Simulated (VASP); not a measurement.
# Al23GaO36 (a cell with a defect) in VASP: single point with PBE

Aim: the single point of Al23GaO36 (a cell with a defect) with PBE.

All numbers are computed with VASP 6.6.1; they aren't measurements. Logs are shortened: lines on timing, memory, paths and dates and some standing lists are left out, and cuts for length are marked.

## Step 1: The cell of the first run

The cell holds a defect, 60 atoms: a = 4.760 Å, b = 4.760 Å, c = 25.991 Å, α = 90.00°, β = 90.00°, γ = 60.00°.

## Step 2: Single point, PBE

INCAR reads:

```
ALGO = Normal ; EDIFF = 1E-7
ENCUT = 520 ; GGA = PE
ISIF = 2 ; ISMEAR = 0
LASPH = T ; LCHARG = T
LELF = T ; LREAL = Auto
LUSENCCL = F ; LVHAR = T
LWAVE = F ; NBANDS = 185
NELM = 100 ; PREC = Accurate
SIGMA = 0.01
```

KPOINTS reads:

```
k-points
0
Gamma
  3 3 2
```

POSCAR reads:

```
Al23GaO36
1.0
    2.3802500000     -4.1227139347      0.0000000000
   -2.3802500000     -4.1227139347      0.0000000000
    0.0000000000      0.0000000001    -25.9912000002
Ga Al O
1 23 36
Direct
    0.0000000000      0.0000000000      0.8220246696
    0.3333333333      0.3333333333      0.6562464322
    0.6666666667      0.6666666667      0.4900200916
    0.0000000000      0.0000000000      0.3238312762
    0.3333333333      0.3333333333      0.1576424672
    0.6666666667      0.6666666667      0.9913723851
    0.0000000000      0.0000000000      0.9264992532
    0.3333333333      0.3333333333      0.7577854736
    0.6666666667      0.6666666667      0.5918533655
    0.0000000000      0.0000000000      0.4256548859
    0.3333333333      0.3333333333      0.2594643117
    0.6666666667      0.6666666667      0.0932665428
    0.0000000000      0.0000000000      0.6748611596
    0.3333333333      0.3333333333      0.5087512760
    0.6666666667      0.6666666667      0.3425600047
    0.0000000000      0.0000000000      0.1763616846
    0.3333333333      0.3333333333      0.0103178430
    0.6666666667      0.6666666667      0.8436822278
    0.0000000000      0.0000000000      0.5730974119
    0.3333333333      0.3333333333      0.4069267672
    0.6666666667      0.6666666667      0.2407352514
    0.0000000000      0.0000000000      0.0745269304
    0.3333333333      0.3333333333      0.9088607815
    0.6666666667      0.6666666667      0.7398870527
    0.6411803337      0.0268107060      0.7074100767
    0.9732181501      0.3602456537      0.5410964822
    0.3065679823      0.6935848433      0.3749097333
    0.6399027735      0.0269171588      0.2087169112
    0.9731457599      0.3603943152      0.0425378070
    0.3127818902      0.6895667061      0.8767125747
    0.0268107060      0.3320089603      0.7074100767
    0.3602456537      0.6665361962      0.5410964822
    0.6935848433     -0.0001528256      0.3749097333
    0.0269171588      0.3331800677      0.2087169112
    0.3603943152      0.6664599249      0.0425378070
    0.6895667061     -0.0023485963      0.8767125747
    0.3320089603      0.6411803337      0.7074100767
    0.6665361962      0.9732181501      0.5410964822
   -0.0001528256      0.3065679823      0.3749097333
    0.3331800677      0.6399027735      0.2087169112
    0.6664599249      0.9731457599      0.0425378070
   -0.0023485963      0.3127818902      0.8767125747
    0.3737266232      0.9740768647      0.7907783578
    0.6934175319      0.3066600437      0.6241903416
    0.0269190493      0.6399000035      0.4580045329
    0.3602526865      0.9732341728      0.2918139577
    0.6935836613      0.3065491673      0.1256179834
    0.0272153357      0.6405791841      0.9594680598
    0.9740768647      0.6521965121      0.7907783578
    0.3066600437     -0.0000775757      0.6241903416
    0.6399000035      0.3331809472      0.4580045329
    0.9732341728      0.6665131407      0.2918139577
    0.3065491673     -0.0001328286      0.1256179834
    0.6405791841      0.3322054802      0.9594680598
    0.6521965121      0.3737266232      0.7907783578
   -0.0000775757      0.6934175319      0.6241903416
    0.3331809472      0.0269190493      0.4580045329
    0.6665131407      0.3602526865      0.2918139577
   -0.0001328286      0.6935836613      0.1256179834
    0.3322054802      0.0272153357      0.9594680598
```

Potentials or basis: VASP PAW PBE potentials, release 64 (Ga_d, Al, O).

Command:

```sh
> cat potpaw_PBE.64/Ga_d/POTCAR potpaw_PBE.64/Al/POTCAR potpaw_PBE.64/O/POTCAR > POTCAR
> mpirun -np 1 vasp_std > vasp.out
```

OUTCAR:

```text
EDIFF = 1E-7
   ENCUT = 520
   GGA = PE
   ISIF = 2
   ISMEAR = 0
   LASPH = T
   LREAL = Auto
   NELM = 100
   PREC = Accurate

 ion  position               nearest neighbor table
   1  0.000  0.000  0.822-  49 1.90  43 1.90  55 1.90  42 2.05  30 2.05  36 2.05   7 2.72  18 2.81
                            18 2.81  18 2.81
   2  0.333  0.333  0.656-  50 1.85  44 1.85  56 1.85  31 1.98  25 1.98  37 1.98   8 2.64  13 2.79
                            13 2.79  13 2.79   9 3.22   9 3.22   9 3.22
   3  0.667  0.667  0.490-  45 1.85  57 1.85  51 1.85  38 1.97  26 1.97  32 1.97   9 2.65  14 2.79
                            14 2.79  14 2.79  10 3.22  10 3.22  10 3.22
   4  0.000  0.000  0.324-  52 1.85  46 1.85  58 1.85  39 1.97  27 1.97  33 1.97  10 2.65  15 2.79
                            15 2.79  15 2.79  11 3.22  11 3.22  11 3.22
   5  0.333  0.333  0.158-  53 1.85  59 1.85  47 1.85  34 1.97  28 1.97  40 1.97  11 2.65  16 2.79
                            16 2.79  16 2.79  12 3.22  12 3.22  12 3.22
   6  0.667  0.667  0.991-  48 1.85  60 1.85  54 1.85  41 1.97  29 1.97  35 1.97  12 2.65  17 2.79
                            17 2.79  17 2.79   7 3.22   7 3.22   7 3.22
   7  0.000  0.000  0.926-  60 1.86  48 1.86  54 1.86  36 1.97  30 1.97  42 1.97   1 2.72  23 2.79
                            23 2.79  23 2.79   6 3.22   6 3.22   6 3.22
   8  0.333  0.333  0.758-  43 1.84  49 1.84  55 1.84  31 1.96  25 1.96  37 1.96   2 2.64  24 2.79
                            24 2.79  24 2.79
   9  0.667  0.667  0.592-  56 1.86  50 1.86  44 1.86  38 1.97  26 1.97  32 1.97   3 2.65  19 2.79
[... 65 lines left out ...]
  59  1.000  0.694  0.126-   5 1.85  12 1.86  16 1.97  22 1.97
  60  0.332  0.027  0.959-   6 1.85   7 1.86  23 1.97  17 1.97

  LATTYP: Found a hexagonal cell.
 ALAT       =     4.7605000000
 C/A-ratio  =     5.4597626300

  Lattice vectors:

 A1 = (   2.3802500000,   4.1227139347,   0.0000000000)
 A2 = (   2.3802500000,  -4.1227139347,   0.0000000000)
 A3 = (   0.0000000000,   0.0000000001, -25.9912000002)

Analysis of symmetry for initial positions (statically):
=====================================================================
 Subroutine PRICEL returns:
 Original cell was already a primitive cell.

 Routine SETGRP: Setting up the symmetry group for a
 hexagonal supercell.

 Subroutine GETGRP returns: Found  3 space group operations
 (whereof  3 operations were pure point group operations)
 out of a pool of 24 trial point group operations.

The static configuration has the point symmetry C_3 .

Analysis of symmetry for dynamics (positions and initial velocities):
=====================================================================
 Subroutine PRICEL returns:
 Original cell was already a primitive cell.

 Routine SETGRP: Setting up the symmetry group for a
 hexagonal supercell.

 Subroutine GETGRP returns: Found  3 space group operations
 (whereof  3 operations were pure point group operations)
 out of a pool of 24 trial point group operations.

The dynamic configuration has the point symmetry C_3 .

 Subroutine INISYM returns: Found  3 space group operations
 (whereof  3 operations are pure point group operations),
 and found     1 'primitive' translations

----------------------------------------------------------------------------------------

                                     Primitive cell

  volume of cell :     510.1080

  direct lattice vectors                    reciprocal lattice vectors
     2.380250000 -4.122713935  0.000000000     0.210061968 -0.121279334 -0.000000000
    -2.380250000 -4.122713935  0.000000000    -0.210061968 -0.121279334 -0.000000000
     0.000000000  0.000000000-25.991200000     0.000000000 -0.000000000 -0.038474561

  length of vectors
     4.760500000  4.760500000 25.991200000     0.242558668  0.242558668  0.038474561

  position of ions in fractional coordinates (direct lattice)
     1.000000000  1.000000000  0.822024670
     0.333333333  0.333333333  0.656246432
     0.666666667  0.666666667  0.490020092
     1.000000000  1.000000000  0.323831276
     0.333333333  0.333333333  0.157642467
     0.666666667  0.666666667  0.991372385
[... 52 lines left out ...]
     0.999867171  0.693583661  0.125617983
     0.332205480  0.027215336  0.959468060

  ion indices of the primitive-cell ions
   primitive index   ion index
                 1           1
                 2           2
                 3           3
                 4           4
                 5           5
                 6           6
[... 52 lines left out ...]
                59          59
                60          60

----------------------------------------------------------------------------------------

 KPOINTS: k-points

Automatic generation of k-mesh.
 Grid dimensions read from file:
 generate k-points for:    3    3    2

 Generating k-lattice:

  Cartesian coordinates                     Fractional coordinates (reciprocal lattice)
     0.070020656 -0.040426445 -0.000000000     0.333333333  0.000000000 -0.000000000
    -0.070020656 -0.040426445 -0.000000000     0.000000000  0.333333333 -0.000000000
     0.000000000 -0.000000000 -0.019237280     0.000000000  0.000000000  0.500000000

  Length of vectors
     0.080852889  0.080852889  0.019237280

  Shift w.r.t. Gamma in fractional coordinates (k-lattice)
     0.000000000  0.000000000  0.000000000

 Subroutine IBZKPT returns following result:
 ===========================================

 Found      6 irreducible k-points:

 Following reciprocal coordinates:
            Coordinates               Weight
  0.000000  0.000000  0.000000      1.000000
  0.333333  0.000000  0.000000      6.000000
 -0.333333  0.333333  0.000000      2.000000
  0.000000  0.000000  0.500000      1.000000
  0.333333  0.000000  0.500000      6.000000
 -0.333333  0.333333  0.500000      2.000000
   k-points           NKPTS =      6   k-points in BZ     NKDIM =      6   number of bands    NBANDS=    185
   number of dos      NEDOS =    301   number of ions     NIONS =     60
   total plane-waves  NPLWV = 254016
   dimension x,y,z NGX =    36 NGY =   36 NGZ =  196
   dimension x,y,z NGXF=    72 NGYF=   72 NGZF=  392
   ions per type =               1  23  36
   NGX,Y,Z   is equivalent  to a cutoff of  12.57, 12.57, 12.54 a.u.
   NGXF,Y,Z  is equivalent  to a cutoff of  25.14, 25.14, 25.07 a.u.
 SYSTEM =  unknown system
   PREC   = accura    normal or accurate (medium, high low for compatibility)
   ISTART =      0    job   : 0-new  1-cont  2-samecut
   ICHARG =      2    charge: 1-file 2-atom 10-const
   ISPIN  =      1    spin polarized calculation?
   LNONCOLLINEAR =      F non collinear calculations
   LSORBIT =      F    spin-orbit coupling
   LASPH  =      T    aspherical Exc in radial PAW
   ENCUT  =  520.0 eV  38.22 Ry    6.18 a.u.   8.85  8.85 48.33*2*pi/ulx,y,z
   NELM   =    100;   NELMIN=  2; NELMDL= -5     # of ELM steps
   EDIFF  = 0.1E-06   stopping-criterion for ELM
   LREAL  =      T    real-space projection
   EDIFFG = 0.1E-05   stopping-criterion for IOM
   NSW    =      0    number of steps for IOM
   IBRION =     -1    ionic relax: 0-MD 1-quasi-New 2-CG
   NFREE  =      0    steps in history (QN), initial steepest desc. (CG)
   ISIF   =      2    stress and relaxation
   ISYM   =      2    0-nonsym 1-usesym 2-fastsym
   POTIM  = 0.5000    time-step for ionic-motion
   TEBEG  =    0.0;   TEEND  =   0.0 temperature during run
   PSTRESS=    0.0 pullay stress
   NELECT =     298.0000    total number of electrons
   NUPDOWN=      -1.0000    fix difference up-down
   EMIN   =  10.00;   EMAX   =-10.00  energy-range for DOS
   EFERMI =   0.00;   METHOD = LEGACY
   ISMEAR =     0;   SIGMA  =   0.01  broadening in eV -4-tet -1-fermi 0-gaus
   EFERMI_NEDOS =   21; number of points for ismear=-14 and -15
   IALGO  =     38    algorithm
   IMIX   =      4    mixing-type and parameters
     AMIX     =   0.40;   BMIX     =  1.00
     AMIX_MAG =   1.60;   BMIX_MAG =  1.00
  volume/ion in A,a.u.               =       8.50        57.37
  Fermi-wavevector in a.u.,A,eV,Ry     =   1.368546  2.586178 25.482616  1.872919
  Thomas-Fermi vector in A             =   2.494501
   LORBIT       =      0    0 simple, 1 ext, 2 COOP (PROOUT), +10 PAW based schemes
   GGA     = PE    functional components
   LHFCALC =     F    Hartree Fock is set to
   AEXX    =    0.0000 exact exchange contribution
   IVDW    =     0    specifies the selected vdW correction
   LEPSILON=     F    determine dielectric tensor
   LRPA    =     F    only Hartree local field effects (RPA)
 non-spin polarized calculation
 Gauss-broadening in eV      SIGMA  =   0.01
  energy-cutoff  :      520.00
  volume of cell :      510.11
 maximum number of plane-waves:     13788
   NGX = 17   NGY = 17   NGZ = 97

 number of electron     297.9999904 magnetization

 Free energy of the ion-electron system (eV)
  ---------------------------------------------------
  ext. energy  EPLUGINS =         0.00000000
  ---------------------------------------------------
  free energy    TOTEN  =      -444.37682404 eV

  energy without entropy =     -444.37682404  energy(sigma->0) =     -444.37682404

 E-fermi :   6.2365     XC(G=0): -11.7376

 val. band max:        6.1720090351   @ k =   0.0000   0.0000   0.0000
 cond. band min:      11.9387419508   @ k =   0.0000   0.0000   0.0000
 fundamental gap:      5.7667329157
 Fermi energy:         6.2365317844

 k-point     1 :       0.0000    0.0000    0.0000
  band No.  band energies     occupation
      1     -13.1909      2.00000
      2     -13.0505      2.00000
      3     -12.9880      2.00000
      4     -12.6938      2.00000
      5     -12.6516      2.00000
      6     -12.1685      2.00000
[... 973 lines left out ...]
    160      15.6579      0.00000
    161      15.6767      0.00000
 [bands above 161 left out]

------------------------ aborting loop because EDIFF is reached ----------------------------------------

  FORCE on cell =-STRESS in cart. coord.  units (eV):
  Direction    XX          YY          ZZ          XY          YZ          ZX
  --------------------------------------------------------------------------------------
  -------------------------------------------------------------------------------------
  Total       28.9057568     28.9057568     26.2987783     -0.0000007     -0.0000000     -0.0000000
  in kB       90.7889147     90.7889147     82.6007623     -0.0000023     -0.0000000     -0.0000000
  external PRESSURE =      88.0595306 kB  Pullay stress =       0.0000000 kB

 VOLUME and BASIS-vectors are now :
 -----------------------------------------------------------------------------
  energy-cutoff  :      520.00
  volume of cell :      510.11
      direct lattice vectors                 reciprocal lattice vectors
     2.380250000 -4.122713935  0.000000000     0.210061968 -0.121279334 -0.000000000
    -2.380250000 -4.122713935  0.000000000    -0.210061968 -0.121279334 -0.000000000
     0.000000000  0.000000000-25.991200000     0.000000000 -0.000000000 -0.038474561

 POSITION                                       TOTAL-FORCE (eV/Angst)
 -----------------------------------------------------------------------------------
      0.00000      0.00000    -21.36541         0.000000     -0.000000      0.033242
      0.00000     -2.74848    -17.05663         0.000000     -0.000000      0.004545
      0.00000     -5.49695    -12.73621         0.000000     -0.000000      0.002396
      0.00000      0.00000     -8.41676         0.000000     -0.000000      0.008725
      0.00000     -2.74848     -4.09732         0.000000     -0.000000      0.009074
      0.00000     -5.49695    -25.76696         0.000000     -0.000000      0.008760
[... 52 lines left out ...]
      0.72903     -6.98161     -3.26496        -0.003409     -0.005207     -0.000413
      0.72595     -1.48179    -24.93773        -0.004197     -0.002647     -0.002017
 -----------------------------------------------------------------------------------
    total drift:                               -0.000002     -0.000002     -0.006119

  FREE ENERGIE OF THE ION-ELECTRON SYSTEM (eV)
  ---------------------------------------------------
  free  energy   TOTEN  =      -444.3768240419 eV

  energy  without entropy=     -444.3768240419  energy(sigma->0) =     -444.37682404
```

Wall time 1.7 min (1 × NVIDIA H100 80GB with 1 thread of Intel Xeon Platinum 8481C at 2.70GHz (Sapphire Rapids), shared host); peak memory 1.7 GiB.

What came out:

| Quantity | Value |
| --- | --- |
| Free energy | -444.3768 eV |
| Pressure | 8.8 GPa |
| Largest force | 0.050 eV/Å |
| Band gap on the k mesh | 5.77 eV |

Forces on the atoms (eV/Å):
```
Ga   0.000  0.000  0.033
Al   0.000  0.000  0.005
Al   0.000  0.000  0.002
Al   0.000  0.000  0.009
Al   0.000  0.000  0.009
Al   0.000  0.000  0.009
Al   0.000  0.000  0.004
Al   0.000  0.000  0.015
Al   0.000  0.000 -0.008
Al   0.000  0.000 -0.008
Al   0.000  0.000 -0.009
Al   0.000  0.000 -0.007
Al   0.000  0.000 -0.010
Al   0.000  0.000 -0.006
Al   0.000  0.000 -0.004
Al   0.000  0.000 -0.005
Al   0.000  0.000 -0.011
Al   0.000  0.000 -0.001
Al   0.000  0.000  0.008
Al   0.000  0.000  0.010
Al   0.000  0.000  0.007
Al   0.000  0.000  0.008
Al   0.000  0.000  0.003
Al   0.000  0.000  0.023
O   -0.005  0.005 -0.004
O   -0.007 -0.001 -0.002
O    0.000 -0.003  0.001
O   -0.005 -0.001  0.002
O   -0.007  0.000 -0.001
O    0.030 -0.001 -0.023
O   -0.002 -0.007 -0.004
O    0.004 -0.005 -0.002
O    0.003  0.001  0.001
O    0.003 -0.004  0.002
O    0.004 -0.006 -0.001
O   -0.014  0.026 -0.023
O    0.007  0.002 -0.004
O    0.003  0.006 -0.002
O   -0.002  0.002  0.001
O    0.001  0.005  0.002
O    0.004  0.006 -0.001
O   -0.016 -0.025 -0.023
O    0.036 -0.034  0.005
O    0.008  0.000 -0.003
O    0.008 -0.001  0.002
O    0.006  0.000  0.000
O    0.006  0.000  0.000
O    0.004 -0.002 -0.002
O    0.012  0.048  0.005
O   -0.004  0.007 -0.003
O   -0.003  0.007  0.002
O   -0.003  0.005  0.000
O   -0.003  0.006  0.000
O    0.000  0.005 -0.002
O   -0.047 -0.014  0.005
O   -0.004 -0.007 -0.003
O   -0.004 -0.006  0.002
O   -0.003 -0.005  0.000
O   -0.003 -0.005  0.000
O   -0.004 -0.003 -0.002
```

Levels at points of the mesh, in eV from the valence-band top:
```csv
k point,band 147,band 148,band 149,band 150,band 151,band 152
"(0.00, 0.00, 0.00)",-0.05,0.00,0.00,5.77,6.43,6.69
"(0.00, 0.00, 0.50)",-0.08,0.00,0.00,5.78,6.33,6.91
```

Caveat: the k points lie up to 0.51 Å⁻¹ apart.
